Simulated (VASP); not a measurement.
# HfVF6 (Fm-3m) in VASP: notebook

The runs below take HfVF6 through single point, with r2SCAN.

Everything below comes from runs of VASP 6.6.1. Logs are shortened: lines on timing, memory, paths and dates and some standing lists are left out, and cuts for length are marked.

## Step 1: The cell of the first run

The structure is cubic, space group Fm-3m (No. 225). Conventional cell: a = 8.101 Å, b = 8.101 Å, c = 8.101 Å, α = 90.00°, β = 90.00°, γ = 90.00°. Within 2.6 Å of F (site symmetry 4mm) lie 1 Hf at 1.98 Å and 1 V at 2.07 Å. Within 2.7 Å of V (site symmetry m-3m) lie 6 F at 2.07 Å. Hf (site symmetry m-3m) has 6 F at 1.98 Å within 2.6 Å.

## Step 2: Single point, r2SCAN

File POSCAR:

```
HfVF6
1.0
    0.0000000000      4.0502826500      4.0502826500
    4.0502826500      0.0000000000      4.0502826500
    4.0502826500      4.0502826500      0.0000000000
F V Hf
6 1 1
Direct
    0.2449100000      0.2449100000      0.7550900000
    0.7550900000      0.7550900000      0.2449100000
    0.7550900000      0.2449100000      0.2449100000
    0.2449100000      0.7550900000      0.7550900000
    0.2449100000      0.7550900000      0.2449100000
    0.7550900000      0.2449100000      0.7550900000
    0.5000000000      0.5000000000      0.5000000000
    0.0000000000      0.0000000000      0.0000000000
```

File INCAR.step1:

```
  PREC = Accurate
  ENCUT = 520
  ISMEAR = -1
  SIGMA = 0.1
  LREAL = False
  LASPH = True
  NELM = 60
  NBANDS = 42
  GGA = PE
  ALGO = Normal
  EDIFF = 1E-4
  LWAVE = True
  LCHARG = False
```

File INCAR.step2:

```
  PREC = Accurate
  ENCUT = 520
  EDIFF = 1E-6
  ISMEAR = -1
  SIGMA = 0.1
  LREAL = False
  LASPH = True
  NELM = 60
  ALGO = Normal
  ISIF = 2
  LWAVE = False
  LCHARG = False
  METAGGA = R2SCAN
  LMIXTAU = True
  NBANDS = 42
  ISTART = 1
```

File KPOINTS:

```
regular mesh
0
Gamma
  5 5 5
```

Potentials or basis: VASP PAW PBE potentials, release 64 (F, V_sv, Hf_pv).

Launch:

```sh
cat potpaw_PBE.64/F/POTCAR potpaw_PBE.64/V_sv/POTCAR potpaw_PBE.64/Hf_pv/POTCAR > POTCAR
cp INCAR.step1 INCAR
mpirun -np 1 vasp_std > vasp.out
cp INCAR.step2 INCAR
mpirun -np 1 vasp_std > vasp.out
```

OUTCAR:

```text
PREC = Accurate
   ENCUT = 520
   EDIFF = 1E-6
   ISMEAR = -1
   LREAL = False
   LASPH = True
   NELM = 60
   ISIF = 2
   METAGGA = R2SCAN
   ISTART = 1

 ion  position               nearest neighbor table
   1  0.245  0.245  0.755-   8 1.98   7 2.07
   2  0.755  0.755  0.245-   8 1.98   7 2.07
   3  0.755  0.245  0.245-   8 1.98   7 2.07
   4  0.245  0.755  0.755-   8 1.98   7 2.07
   5  0.245  0.755  0.245-   8 1.98   7 2.07
   6  0.755  0.245  0.755-   8 1.98   7 2.07
   7  0.500  0.500  0.500-   1 2.07   2 2.07   3 2.07   4 2.07   5 2.07   6 2.07
   8  0.000  0.000  0.000-   1 1.98   2 1.98   3 1.98   4 1.98   5 1.98   6 1.98

  LATTYP: Found a face centered cubic cell.
 ALAT       =     8.1005653000

  Lattice vectors:

 A1 = (   0.0000000000,   4.0502826500,   4.0502826500)
 A2 = (   4.0502826500,   0.0000000000,   4.0502826500)
 A3 = (   4.0502826500,   4.0502826500,   0.0000000000)

Analysis of symmetry for initial positions (statically):
=====================================================================
 Subroutine PRICEL returns:
 Original cell was already a primitive cell.

 Routine SETGRP: Setting up the symmetry group for a
 face centered cubic supercell.

 Subroutine GETGRP returns: Found 48 space group operations
 (whereof 48 operations were pure point group operations)
 out of a pool of 48 trial point group operations.

The static configuration has the point symmetry O_h .

Analysis of symmetry for dynamics (positions and initial velocities):
=====================================================================
 Subroutine PRICEL returns:
 Original cell was already a primitive cell.

 Routine SETGRP: Setting up the symmetry group for a
 face centered cubic supercell.

 Subroutine GETGRP returns: Found 48 space group operations
 (whereof 48 operations were pure point group operations)
 out of a pool of 48 trial point group operations.

The dynamic configuration has the point symmetry O_h .

 Subroutine INISYM returns: Found 48 space group operations
 (whereof 48 operations are pure point group operations),
 and found     1 'primitive' translations

----------------------------------------------------------------------------------------

                                     Primitive cell

  volume of cell :     132.8881

  direct lattice vectors                    reciprocal lattice vectors
     0.000000000  4.050282650  4.050282650    -0.123448175  0.123448175  0.123448175
     4.050282650  0.000000000  4.050282650     0.123448175 -0.123448175  0.123448175
     4.050282650  4.050282650  0.000000000     0.123448175  0.123448175 -0.123448175

  length of vectors
     5.727964655  5.727964655  5.727964655     0.213818511  0.213818511  0.213818511

  position of ions in fractional coordinates (direct lattice)
     0.244910000  0.244910000  0.755090000
     0.755090000  0.755090000  0.244910000
     0.755090000  0.244910000  0.244910000
     0.244910000  0.755090000  0.755090000
     0.244910000  0.755090000  0.244910000
     0.755090000  0.244910000  0.755090000
     0.500000000  0.500000000  0.500000000
     0.000000000  0.000000000  0.000000000

  ion indices of the primitive-cell ions
   primitive index   ion index
                 1           1
                 2           2
                 3           3
                 4           4
                 5           5
                 6           6
                 7           7
                 8           8

----------------------------------------------------------------------------------------

 KPOINTS: regular mesh

Automatic generation of k-mesh.
 Grid dimensions read from file:
 generate k-points for:    5    5    5

 Generating k-lattice:

  Cartesian coordinates                     Fractional coordinates (reciprocal lattice)
    -0.024689635  0.024689635  0.024689635     0.200000000  0.000000000  0.000000000
     0.024689635 -0.024689635  0.024689635     0.000000000  0.200000000  0.000000000
     0.024689635  0.024689635 -0.024689635     0.000000000  0.000000000  0.200000000

  Length of vectors
     0.042763702  0.042763702  0.042763702

  Shift w.r.t. Gamma in fractional coordinates (k-lattice)
     0.000000000  0.000000000  0.000000000

 Subroutine IBZKPT returns following result:
 ===========================================

 Found     10 irreducible k-points:

 Following reciprocal coordinates:
            Coordinates               Weight
  0.000000  0.000000  0.000000      1.000000
  0.200000  0.000000  0.000000      8.000000
  0.400000  0.000000  0.000000      8.000000
  0.200000  0.200000  0.000000      6.000000
  0.400000  0.200000  0.000000     24.000000
 -0.400000  0.200000  0.000000     24.000000
 -0.200000  0.200000  0.000000     12.000000
  0.400000  0.400000  0.000000      6.000000
 -0.400000  0.400000  0.000000     12.000000
 -0.400000  0.400000  0.200000     24.000000
   k-points           NKPTS =     10   k-points in BZ     NKDIM =     10   number of bands    NBANDS=     42
   number of dos      NEDOS =    301   number of ions     NIONS =      8
   total plane-waves  NPLWV = 110592
   dimension x,y,z NGX =    48 NGY =   48 NGZ =   48
   dimension x,y,z NGXF=    96 NGYF=   96 NGZF=   96
   ions per type =               6   1   1
   NGX,Y,Z   is equivalent  to a cutoff of  13.93, 13.93, 13.93 a.u.
   NGXF,Y,Z  is equivalent  to a cutoff of  27.86, 27.86, 27.86 a.u.
 SYSTEM =  unknown system
   PREC   = accura    normal or accurate (medium, high low for compatibility)
   ISTART =      1    job   : 0-new  1-cont  2-samecut
   ICHARG =      0    charge: 1-file 2-atom 10-const
   ISPIN  =      1    spin polarized calculation?
   LNONCOLLINEAR =      F non collinear calculations
   LSORBIT =      F    spin-orbit coupling
   LASPH  =      T    aspherical Exc in radial PAW
   ENCUT  =  520.0 eV  38.22 Ry    6.18 a.u.  10.65 10.65 10.65*2*pi/ulx,y,z
   NELM   =     60;   NELMIN=  2; NELMDL=  0     # of ELM steps
   EDIFF  = 0.1E-05   stopping-criterion for ELM
   LREAL  =      F    real-space projection
   EDIFFG = 0.1E-04   stopping-criterion for IOM
   NSW    =      0    number of steps for IOM
   IBRION =     -1    ionic relax: 0-MD 1-quasi-New 2-CG
   NFREE  =      0    steps in history (QN), initial steepest desc. (CG)
   ISIF   =      2    stress and relaxation
   ISYM   =      2    0-nonsym 1-usesym 2-fastsym
   POTIM  = 0.5000    time-step for ionic-motion
   TEBEG  =    0.0;   TEEND  =   0.0 temperature during run
   PSTRESS=    0.0 pullay stress
   NELECT =      65.0000    total number of electrons
   NUPDOWN=      -1.0000    fix difference up-down
   EMIN   =  10.00;   EMAX   =-10.00  energy-range for DOS
   EFERMI =   0.00;   METHOD = LEGACY
   ISMEAR =    -1;   SIGMA  =   0.10  broadening in eV -4-tet -1-fermi 0-gaus
   EFERMI_NEDOS =   21; number of points for ismear=-14 and -15
   IALGO  =     38    algorithm
   IMIX   =      4    mixing-type and parameters
     AMIX     =   0.40;   BMIX     =  1.00
     AMIX_MAG =   1.60;   BMIX_MAG =  1.00
  volume/ion in A,a.u.               =      16.61       112.10
  Fermi-wavevector in a.u.,A,eV,Ry     =   1.289884  2.437527 22.637380  1.663800
  Thomas-Fermi vector in A             =   2.421749
   LORBIT       =      0    0 simple, 1 ext, 2 COOP (PROOUT), +10 PAW based schemes
   METAGGA = R2SCAN    functional components
   LHFCALC =     F    Hartree Fock is set to
   AEXX    =    0.0000 exact exchange contribution
   IVDW    =     0    specifies the selected vdW correction
   LEPSILON=     F    determine dielectric tensor
   LRPA    =     F    only Hartree local field effects (RPA)
 non-spin polarized calculation
  energy-cutoff  :      520.00
  volume of cell :      132.89
 maximum number of plane-waves:      3591
 NGX is ok and might be reduce to    48
   NGX = 21   NGY = 21   NGZ = 21

 number of electron      65.0000033 magnetization

 Free energy of the ion-electron system (eV)
  ---------------------------------------------------
  ext. energy  EPLUGINS =         0.00000000
  ---------------------------------------------------
  free energy    TOTEN  =      -105.01866789 eV

  energy without entropy =     -104.66231102  energy(sigma->0) =     -104.84048946

 E-fermi :   2.9071     XC(G=0):  -8.6998

 val. band max:        2.8402291967   @ k =  -0.4000   0.4000   0.2000
 cond. band min:       2.9244647668   @ k =   0.4000   0.0000   0.0000
 fundamental gap:      0.0842355701
 Fermi energy:         2.9070592743

 k-point     1 :       0.0000    0.0000    0.0000
  band No.  band energies     occupation
      1     -64.6640      2.00000
      2     -37.4884      2.00000
      3     -37.4883      2.00000
      4     -37.4881      2.00000
      5     -32.3837      2.00000
      6     -32.3837      2.00000
[... 34 lines left out ...]
     41       8.3837      0.00000
     42       9.9308      0.00000

 k-point     2 :       0.2000    0.0000    0.0000
  band No.  band energies     occupation
      1     -64.6640      2.00000
      2     -37.4883      2.00000
      3     -37.4883      2.00000
      4     -37.4880      2.00000
      5     -32.3857      2.00000
      6     -32.3845      2.00000
[... 34 lines left out ...]
     41       8.3553      0.00000
     42       9.6182      0.00000

 k-point     3 :       0.4000    0.0000    0.0000
  band No.  band energies     occupation
      1     -64.6640      2.00000
      2     -37.4882      2.00000
      3     -37.4881      2.00000
      4     -37.4879      2.00000
      5     -32.3890      2.00000
      6     -32.3857      2.00000
[... 267 lines left out ...]
      4     -37.4882      2.00000
      5     -32.3857      2.00000
      6     -32.3848      2.00000
[... 34 lines left out ...]
     41       7.1832      0.00000
     42       7.7824      0.00000

 k-point    10 :      -0.4000    0.4000    0.2000
  band No.  band energies     occupation
      1     -64.6640      2.00000
      2     -37.4885      2.00000
      3     -37.4881      2.00000
      4     -37.4881      2.00000
      5     -32.3871      2.00000
      6     -32.3853      2.00000
[... 34 lines left out ...]
     41       7.7385      0.00000
     42       7.9289      0.00000

------------------------ aborting loop because EDIFF is reached ----------------------------------------

  FORCE on cell =-STRESS in cart. coord.  units (eV):
  Direction    XX          YY          ZZ          XY          YZ          ZX
  --------------------------------------------------------------------------------------
  -------------------------------------------------------------------------------------
  Total       -0.5806753     -0.5806753     -0.5806753      0.0000000      0.0000000      0.0000000
  in kB       -7.0009654     -7.0009654     -7.0009654      0.0000000      0.0000000      0.0000000
  external PRESSURE =      -7.0009654 kB  Pullay stress =       0.0000000 kB

 VOLUME and BASIS-vectors are now :
 -----------------------------------------------------------------------------
  energy-cutoff  :      520.00
  volume of cell :      132.89
      direct lattice vectors                 reciprocal lattice vectors
     0.000000000  4.050282650  4.050282650    -0.123448175  0.123448175  0.123448175
     4.050282650  0.000000000  4.050282650     0.123448175 -0.123448175  0.123448175
     4.050282650  4.050282650  0.000000000     0.123448175  0.123448175 -0.123448175

 POSITION                                       TOTAL-FORCE (eV/Angst)
 -----------------------------------------------------------------------------------
      4.05028      4.05028      1.98391        -0.000000     -0.000000      0.644952
      4.05028      4.05028      6.11666        -0.000000     -0.000000     -0.644952
      1.98391      4.05028      4.05028         0.644952     -0.000000      0.000000
      6.11666      4.05028      4.05028        -0.644952     -0.000000      0.000000
      4.05028      1.98391      4.05028        -0.000000      0.644952      0.000000
      4.05028      6.11666      4.05028        -0.000000     -0.644952      0.000000
      4.05028      4.05028      4.05028        -0.000000     -0.000000     -0.000000
      0.00000      0.00000      0.00000        -0.000000     -0.000000      0.000000
 -----------------------------------------------------------------------------------
    total drift:                                0.000000      0.000000      0.000000

  FREE ENERGIE OF THE ION-ELECTRON SYSTEM (eV)
  ---------------------------------------------------
  free  energy   TOTEN  =      -105.0186678926 eV

  energy  without entropy=     -104.6623110208  energy(sigma->0) =     -104.84048946
```

Run time: 4 min. Hardware: 1 thread of Intel Xeon 6975P-C, shared host; peak memory 0.38 GiB.

Results:

* Free energy: -105.0187 eV
* Pressure: -0.7 GPa
* Largest force: 0.645 eV/Å

Forces on the atoms (eV/Å):
```
F    0.000  0.000  0.645
F    0.000  0.000 -0.645
F    0.645  0.000  0.000
F   -0.645  0.000  0.000
F    0.000  0.645  0.000
F    0.000 -0.645  0.000
V    0.000  0.000  0.000
Hf   0.000  0.000  0.000
```

Levels at points of the mesh, in eV from the Fermi level:
| k point | band 30 | band 31 | band 32 | band 33 | band 34 | band 35 |
| --- | --- | --- | --- | --- | --- | --- |
| (0.00, 0.00, 0.00) | -7.07 | -7.07 | -0.27 | -0.27 | -0.27 | 1.37 |

Caveat: the PAW data sets were made with another functional, which shifts forces and pressure a little; spin-orbit coupling is left out, which moves the levels of the heavy elements; an odd number of electrons without spin polarisation forces a metal; a magnetic or distorted state may lie lower; the run has no spin polarisation; semilocal functionals often make such compounds metallic where correlation or magnetic order opens a gap, which also shifts bond lengths. With open d or f shells a metallic result of r2SCAN can be an artefact of self-interaction; +U or a hybrid may open a gap.

## Step 3: Single point, r2SCAN, collinear spin, ferromagnetic start

POSCAR is that of step 2.

File INCAR.step1:

```
SYSTEM = HfVF6
PREC     = Accurate       ! precision mode
ENCUT    = 520            ! plane-wave cutoff, eV
ISMEAR   = -1             ! smearing method
SIGMA    = 0.1            ! smearing width, eV
LREAL    = .False.        ! projectors in reciprocal space
LASPH    = .True.         ! aspherical terms in the spheres
NELM     = 150            ! most SCF steps
ISPIN    = 2              ! spin polarisation
MAGMOM   = 0.01 0.01 0.01 0.01 0.01 0.01 2.49 0.02 ! initial moments
LMAXMIX  = 4              ! l up to which the mixer works
NBANDS   = 46             ! bands
GGA      = PE             ! functional
ALGO     = Normal         ! electronic algorithm
EDIFF    = 1E-4           ! SCF threshold, eV
LWAVE    = .True.         ! write WAVECAR
LCHARG   = .False.        ! write CHGCAR
```

File INCAR.step2:

```
SYSTEM = HfVF6
PREC     = Accurate       ! precision mode
ENCUT    = 520            ! plane-wave cutoff, eV
EDIFF    = 1E-7           ! SCF threshold, eV
ISMEAR   = -1             ! smearing method
SIGMA    = 0.1            ! smearing width, eV
LREAL    = .False.        ! projectors in reciprocal space
LASPH    = .True.         ! aspherical terms in the spheres
NELM     = 150            ! most SCF steps
ALGO     = Normal         ! electronic algorithm
ISIF     = 2              ! what is computed and relaxed
LWAVE    = .False.        ! write WAVECAR
LCHARG   = .False.        ! write CHGCAR
ISPIN    = 2              ! spin polarisation
MAGMOM   = 0.01 0.01 0.01 0.01 0.01 0.01 2.49 0.02 ! initial moments
LORBIT   = 11             ! projections on sites
LMAXMIX  = 4              ! l up to which the mixer works
METAGGA  = R2SCAN         ! meta-GGA
LMIXTAU  = .True.       
NBANDS   = 46             ! bands
ISTART   = 1
```

File KPOINTS:

```
Automatic mesh
0
Gamma
  5 5 5
  0 0 0
```

Potentials or basis: VASP PAW PBE potentials, release 64 (F, V_sv, Hf_pv).

Launch:

```sh
cat potpaw_PBE.64/F/POTCAR potpaw_PBE.64/V_sv/POTCAR potpaw_PBE.64/Hf_pv/POTCAR > POTCAR
cp INCAR.step1 INCAR
mpirun -np 1 vasp_std > vasp.out
cp INCAR.step2 INCAR
mpirun -np 1 vasp_std > vasp.out
```

Wall time 9.2 min (1 thread of Intel Xeon 6975P-C, shared host); peak memory 0.51 GiB.

The run converged. Its results:

| Item | Value |
| --- | --- |
| Free energy | -107.6261 eV |
| Pressure | 0.5 GPa |
| Largest force | 0.142 eV/Å |
| Band gap on the k mesh | 2.44 eV, indirect (least direct gap 2.59 eV) |
| Net moment | 3.00 μB per cell |
| Site moments | F +0.01; V +2.69; Hf +0.04 μB |
| Valence electrons inside the program's atomic spheres | F 6.16; V 11.29; Hf 8.44 |

Forces on the atoms (eV/Å):
```
F    0.000  0.000  0.142
F    0.000  0.000 -0.142
F    0.142  0.000  0.000
F   -0.142  0.000  0.000
F    0.000  0.142  0.000
F    0.000 -0.142  0.000
V    0.000  0.000  0.000
Hf   0.000  0.000  0.000
```

Levels at points of the mesh, in eV from the valence-band top:
Spin up:
```csv
k point,band 30,band 31,band 32,band 33,band 34,band 35,band 36,band 37,band 38,band 39
"(0.00, 0.00, 0.00)",-5.89,-5.89,-0.30,-0.30,-0.30,2.44,2.94,2.94,3.14,3.14
```
Spin down:
| k point | band 27 | band 28 | band 29 | band 30 | band 31 | band 32 | band 33 | band 34 | band 35 | band 36 |
| --- | --- | --- | --- | --- | --- | --- | --- | --- | --- | --- |
| (0.00, 0.00, 0.00) | -6.42 | -6.42 | -5.85 | -5.85 | -5.85 | 2.53 | 2.53 | 2.53 | 2.67 | 4.06 |

Caveat: the PAW data sets were made with another functional, which shifts forces and pressure a little; spin-orbit coupling is left out, which moves the levels of the heavy elements.
